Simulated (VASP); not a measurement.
# Si (P6/mmm) in VASP: notebook, part 2 of 2

VASP 6.6.1. Earlier steps stand in the parts before.

## (4) Single point, r2SCAN

This run uses another cell than the first one, of 13.33 Å³/atom, 0.996 times its volume.

File POSCAR:

```
Si
1.0
    2.5309866786      0.0000000000      0.0000000000
   -1.2654933393      2.1918987603      0.0000000000
    0.0000000000      0.0000000000      2.4033999896
Si
1
Direct
    0.0000000000      0.0000000000      0.0000000000
```

File INCAR.step1:

```
ALGO = Normal
EDIFF = 1E-4
ENCUT = 520
GGA = PE
ISMEAR = 0
LASPH = True
LCHARG = False
LREAL = False
LWAVE = True
NBANDS = 8
NELM = 100
PREC = Accurate
SIGMA = 0.1
```

File INCAR.step2:

```
ALGO = Normal
EDIFF = 1E-6
ENCUT = 520
ISIF = 2
ISMEAR = 0
ISTART = 1
LASPH = True
LCHARG = False
LMIXTAU = True
LREAL = False
LWAVE = False
METAGGA = R2SCAN
NBANDS = 8
NELM = 100
PREC = Accurate
SIGMA = 0.1
```

File KPOINTS:

```
k-points
0
Gamma
  9 9 8
```

Potentials or basis: VASP PAW PBE potentials, release 64 (Si).

The run is started by

```console
$ cat potpaw_PBE.64/Si/POTCAR > POTCAR
$ cp INCAR.step1 INCAR
$ mpirun -np 1 vasp_std > vasp.out
$ cp INCAR.step2 INCAR
$ mpirun -np 1 vasp_std > vasp.out
```

OUTCAR:

```text
EDIFF = 1E-6
   ENCUT = 520
   ISIF = 2
   ISMEAR = 0
   ISTART = 1
   LASPH = True
   LREAL = False
   METAGGA = R2SCAN
   NELM = 100
   PREC = Accurate

 ion  position               nearest neighbor table
   1  0.000  0.000  0.000-

  LATTYP: Found a hexagonal cell.
 ALAT       =     2.5309866786
 C/A-ratio  =     0.9495901381

  Lattice vectors:

 A1 = (   2.5309866786,   0.0000000000,   0.0000000000)
 A2 = (  -1.2654933393,   2.1918987603,   0.0000000000)
 A3 = (   0.0000000000,   0.0000000000,   2.4033999896)

Analysis of symmetry for initial positions (statically):
=====================================================================
 Subroutine PRICEL returns:
 Original cell was already a primitive cell.

 Routine SETGRP: Setting up the symmetry group for a
 hexagonal supercell.

 Subroutine GETGRP returns: Found 24 space group operations
 (whereof 24 operations were pure point group operations)
 out of a pool of 24 trial point group operations.

The static configuration has the point symmetry D_6h.

Analysis of symmetry for dynamics (positions and initial velocities):
=====================================================================
 Subroutine PRICEL returns:
 Original cell was already a primitive cell.

 Routine SETGRP: Setting up the symmetry group for a
 hexagonal supercell.

 Subroutine GETGRP returns: Found 24 space group operations
 (whereof 24 operations were pure point group operations)
 out of a pool of 24 trial point group operations.

The dynamic configuration has the point symmetry D_6h.

 Subroutine INISYM returns: Found 24 space group operations
 (whereof 24 operations are pure point group operations),
 and found     1 'primitive' translations

[... 107 lines left out ...]
   ISMEAR =     0;   SIGMA  =   0.10  broadening in eV -4-tet -1-fermi 0-gaus
   EFERMI_NEDOS =   21; number of points for ismear=-14 and -15
   IALGO  =     38    algorithm
   IMIX   =      4    mixing-type and parameters
     AMIX     =   0.40;   BMIX     =  1.00
     AMIX_MAG =   1.60;   BMIX_MAG =  1.00
  volume/ion in A,a.u.               =      13.33        89.98
  Fermi-wavevector in a.u.,A,eV,Ry     =   1.095930  2.071007 16.341439  1.201062
  Thomas-Fermi vector in A             =   2.232262
   LORBIT       =      0    0 simple, 1 ext, 2 COOP (PROOUT), +10 PAW based schemes
   METAGGA = R2SCAN    functional components
   LHFCALC =     F    Hartree Fock is set to
   AEXX    =    0.0000 exact exchange contribution
   IVDW    =     0    specifies the selected vdW correction
   LEPSILON=     F    determine dielectric tensor
   LRPA    =     F    only Hartree local field effects (RPA)
 non-spin polarized calculation
 Gauss-broadening in eV      SIGMA  =   0.10
  energy-cutoff  :      520.00
  volume of cell :       13.33
 maximum number of plane-waves:       381
 NGX is ok and might be reduce to    20
   NGX =  9   NGY =  9   NGZ =  9

 number of electron       4.0000000 magnetization

 Free energy of the ion-electron system (eV)
  ---------------------------------------------------
  ext. energy  EPLUGINS =         0.00000000
  ---------------------------------------------------
  free energy    TOTEN  =        -8.23768819 eV

  energy without entropy =       -8.23544918  energy(sigma->0) =       -8.23656869

 E-fermi :  11.0485     XC(G=0): -12.1016

 val. band max:       10.6514873518   @ k =   0.2222   0.0000   0.2500
 cond. band min:      11.0584080626   @ k =   0.2222   0.1111   0.2500
 fundamental gap:      0.4069207109
 Fermi energy:        11.0485192656

 k-point     1 :       0.0000    0.0000    0.0000
  band No.  band energies     occupation
      1      -4.8549      2.00000
      2      18.8493      0.00000
      3      19.8359      0.00000
      4      23.4231      0.00000
      5      23.4231      0.00000
      6      24.5179      0.00000
      7      24.5179      0.00000
      8      30.4622      0.00000
[... 243 lines left out ...]
 k-point    24 :       0.3333    0.3333    0.1250
  band No.  band energies     occupation
      1       5.6106      2.00000
      2       6.0104      2.00000
      3       6.0105      2.00000
      4      23.2767      0.00000
      5      25.7309      0.00000
      6      25.7309      0.00000
      7      32.3302      0.00000
      8      34.1237      0.00000

 [... further k-points ...]
[... 5 lines left out ...]
  --------------------------------------------------------------------------------------
  -------------------------------------------------------------------------------------
  Total        1.2949433      1.2949433      1.3195275      0.0000000      0.0000000      0.0000000
  in kB      155.6054906    155.6054906    158.5596254      0.0000000      0.0000000      0.0000000
  external PRESSURE =     156.5902022 kB  Pullay stress =       0.0000000 kB

 VOLUME and BASIS-vectors are now :
 -----------------------------------------------------------------------------
  energy-cutoff  :      520.00
  volume of cell :       13.33
      direct lattice vectors                 reciprocal lattice vectors
     2.530986679  0.000000000  0.000000000     0.395102830  0.228112725  0.000000000
    -1.265493339  2.191898760  0.000000000     0.000000000  0.456225451  0.000000000
     0.000000000  0.000000000  2.403399990     0.000000000  0.000000000  0.416077226

 POSITION                                       TOTAL-FORCE (eV/Angst)
 -----------------------------------------------------------------------------------
      0.00000      0.00000      0.00000         0.000000      0.000000      0.000000
 -----------------------------------------------------------------------------------
    total drift:                               -0.000000     -0.000000      0.000000

  FREE ENERGIE OF THE ION-ELECTRON SYSTEM (eV)
  ---------------------------------------------------
  free  energy   TOTEN  =        -8.2376881878 eV

  energy  without entropy=       -8.2354491840  energy(sigma->0) =       -8.23656869
```

OSZICAR.step1:

```text
N       E                     dE             d eps       ncg     rms          rms(c)
DAV:   1    -0.217254658590E+01   -0.21725E+01   -0.19138E+03  1040   0.388E+02
DAV:   2    -0.500953557381E+01   -0.28370E+01   -0.27352E+01  1440   0.323E+01
DAV:   3    -0.502408484083E+01   -0.14549E-01   -0.14542E-01  1080   0.247E+00
DAV:   4    -0.502409779329E+01   -0.12952E-04   -0.12952E-04  1568   0.798E-02
DAV:   5    -0.502409779528E+01   -0.19893E-08   -0.37339E-08  1040   0.783E-04    0.355E+00
DAV:   6    -0.501788777681E+01    0.62100E-02   -0.16285E-03  1168   0.208E-01    0.205E+00
DAV:   7    -0.501380979642E+01    0.40780E-02   -0.37504E-03  1120   0.332E-01    0.173E-01
DAV:   8    -0.501379000183E+01    0.19795E-04   -0.23677E-04  1072   0.806E-02
   1 F= -.50137900E+01 E0= -.50124607E+01  d E =-.265856E-02
```

Run time: 16 s. Hardware: 1 thread of Intel Xeon Platinum 8488C (Sapphire Rapids), shared host; peak memory 0.12 GiB.

What came out:

| Item | Value |
| --- | --- |
| Free energy | -8.2377 eV |
| Pressure | 15.7 GPa |
| Band gap on the k mesh | none (metal or under the smearing width) |

Caveat: so large a pressure means that the cell lies far from this level's equilibrium, or that cutoff or potentials fall short; the potentials were made for another functional, which shifts forces and pressure.

## (5) Relaxation of cell and atoms, r2SCAN, target pressure 15.8 GPa, at which the enthalpy is minimised

This run uses another cell than the first one, of 14.67 Å³/atom, 1.096 times its volume.

File POSCAR:

```
Si
1.0
    2.6205428149      0.0000000000      0.0000000000
   -1.3102714075      2.2694566494      0.0000000000
    0.0000000000      0.0000000000      2.4663543900
Si
1
Direct
    0.0000000000      0.0000000000      0.0000000000
```

File INCAR.step1:

```
SYSTEM = Si
ALGO = Normal
EDIFF = 1E-4
ENCUT = 600
GGA = PE
ISMEAR = 0
LASPH = .TRUE.
LCHARG = .FALSE.
LREAL = .FALSE.
LWAVE = .TRUE.
NELM = 100
PREC = Accurate
SIGMA = 0.1
```

File INCAR.step2:

```
SYSTEM = Si
ALGO = Normal
EDIFF = 1E-6
EDIFFG = -0.05
ENCUT = 600
IBRION = 2
ISIF = 3
ISMEAR = 0
ISTART = 1
LASPH = .TRUE.
LCHARG = .FALSE.
LMIXTAU = .TRUE.
LREAL = .FALSE.
LWAVE = .FALSE.
METAGGA = R2SCAN
NELM = 100
NSW = 80
PREC = Accurate
PSTRESS = 158.0
SIGMA = 0.1
```

File KPOINTS:

```
k-points
0
G
  9 9 8
  0 0 0
```

The run is started by

```console
$ cat potpaw_PBE.64/Si/POTCAR > POTCAR
$ cp INCAR.step1 INCAR
$ mpirun -np 1 vasp_std > vasp.out
$ cp INCAR.step2 INCAR
$ mpirun -np 1 vasp_std > vasp.out
```

It took 59 s on 1 thread of Intel Xeon Platinum 8488C (Sapphire Rapids), shared host; peak memory 0.14 GiB.

It converged, with:

* Free energy: -8.2341 eV
* Relaxed volume: 13.30 Å³/atom
* Relaxed cell: a = 2.528 Å, b = 2.528 Å, c = 2.402 Å, α = 90.00°, β = 90.00°, γ = 120.00°
* Space group after relaxing (to 0.05 Å): P6/mmm (No. 191)
* Energy change on relaxing (the enthalpy is what falls): +67.0 meV/atom
* Ionic steps: 7
* Pressure after relaxing: 16.1 GPa
* Band gap on the k mesh: none (metal or under the smearing width)

Step by step:
```tsv
step	energy change (eV)	largest force (eV/Å)	pressure (GPa)	volume (Å³)
1	0.0000	0.0000	1.05	14.67
2	0.2903	0.0000	40.22	11.98
3	0.0622	0.0000	15.48	13.35
4	0.0648	0.0000	15.87	13.32
5	0.0673	0.0000	16.24	13.30
6	0.0672	0.0000	16.09	13.30
7	0.0670	0.0000	16.14	13.30
```

Final structure:
```
CELL_PARAMETERS angstrom
2.52822 0.00000 0.00000
-1.26411 2.18950 0.00000
0.00000 0.00000 2.40228
ATOMIC_POSITIONS crystal
Si 0.00000 0.00000 0.00000
```

Levels at points of the mesh, in eV from the Fermi level:
```
           k point  band 1  band 2  band 3  band 4  band 5  band 6
(0.00, 0.00, 0.00)  -15.93    7.80    8.79   12.43   12.43   13.49
(0.00, 0.00, 0.50)  -10.37   -8.40   16.52   16.52   16.90   16.90
```

Caveat: the cell is relaxed towards a set pressure, so the enthalpy falls and the energy may rise; the PAW data sets were made with another functional, which shifts forces and pressure a little; the relaxation stopped at a loose force limit of 0.05 eV/Å, so its end isn't a converged minimum.

## (6) Overview

| task | cell | k mesh | cutoff (eV) | smearing | target pressure | gap on the mesh (eV) | pressure (GPa) |
| --- | --- | --- | --- | --- | --- | --- | --- |
| single point | P6/mmm, 13.38 Å³/atom | 18 × 18 × 18 | 520 | fermi-dirac 0.1 eV | - | none | 15.7 |
| relaxation of cell and atoms | relaxed to 15.8 GPa | 18 × 18 × 18 | 600 | fermi-dirac 0.1 eV | 15.8 GPa | none | 15.8 |
| single point | P6/mmm, 13.33 Å³/atom | 9 × 9 × 8 | 520 | gaussian 0.1 eV | - | none | 15.7 |
| relaxation of cell and atoms | relaxed to 15.8 GPa | 9 × 9 × 8 | 600 | gaussian 0.1 eV | 15.8 GPa | none | 16.1 |

Alike in all rows: level r2SCAN; potentials or basis VASP PAW PBE potentials, release 64 (Si); no spin polarisation.

Caveats: so large a pressure means that the cell lies far from this level's equilibrium, or that cutoff or potentials fall short (some runs); the potentials were made for another functional, which shifts forces and pressure (some runs); the cell is relaxed towards a set pressure, so the enthalpy falls and the energy may rise (some runs); the PAW data sets were made with another functional, which shifts forces and pressure a little (some runs); the relaxation stopped at a loose force limit of 0.05 eV/Å, so its end isn't a converged minimum (some runs).

Absolute energies hang on the potentials; compare differences alone.
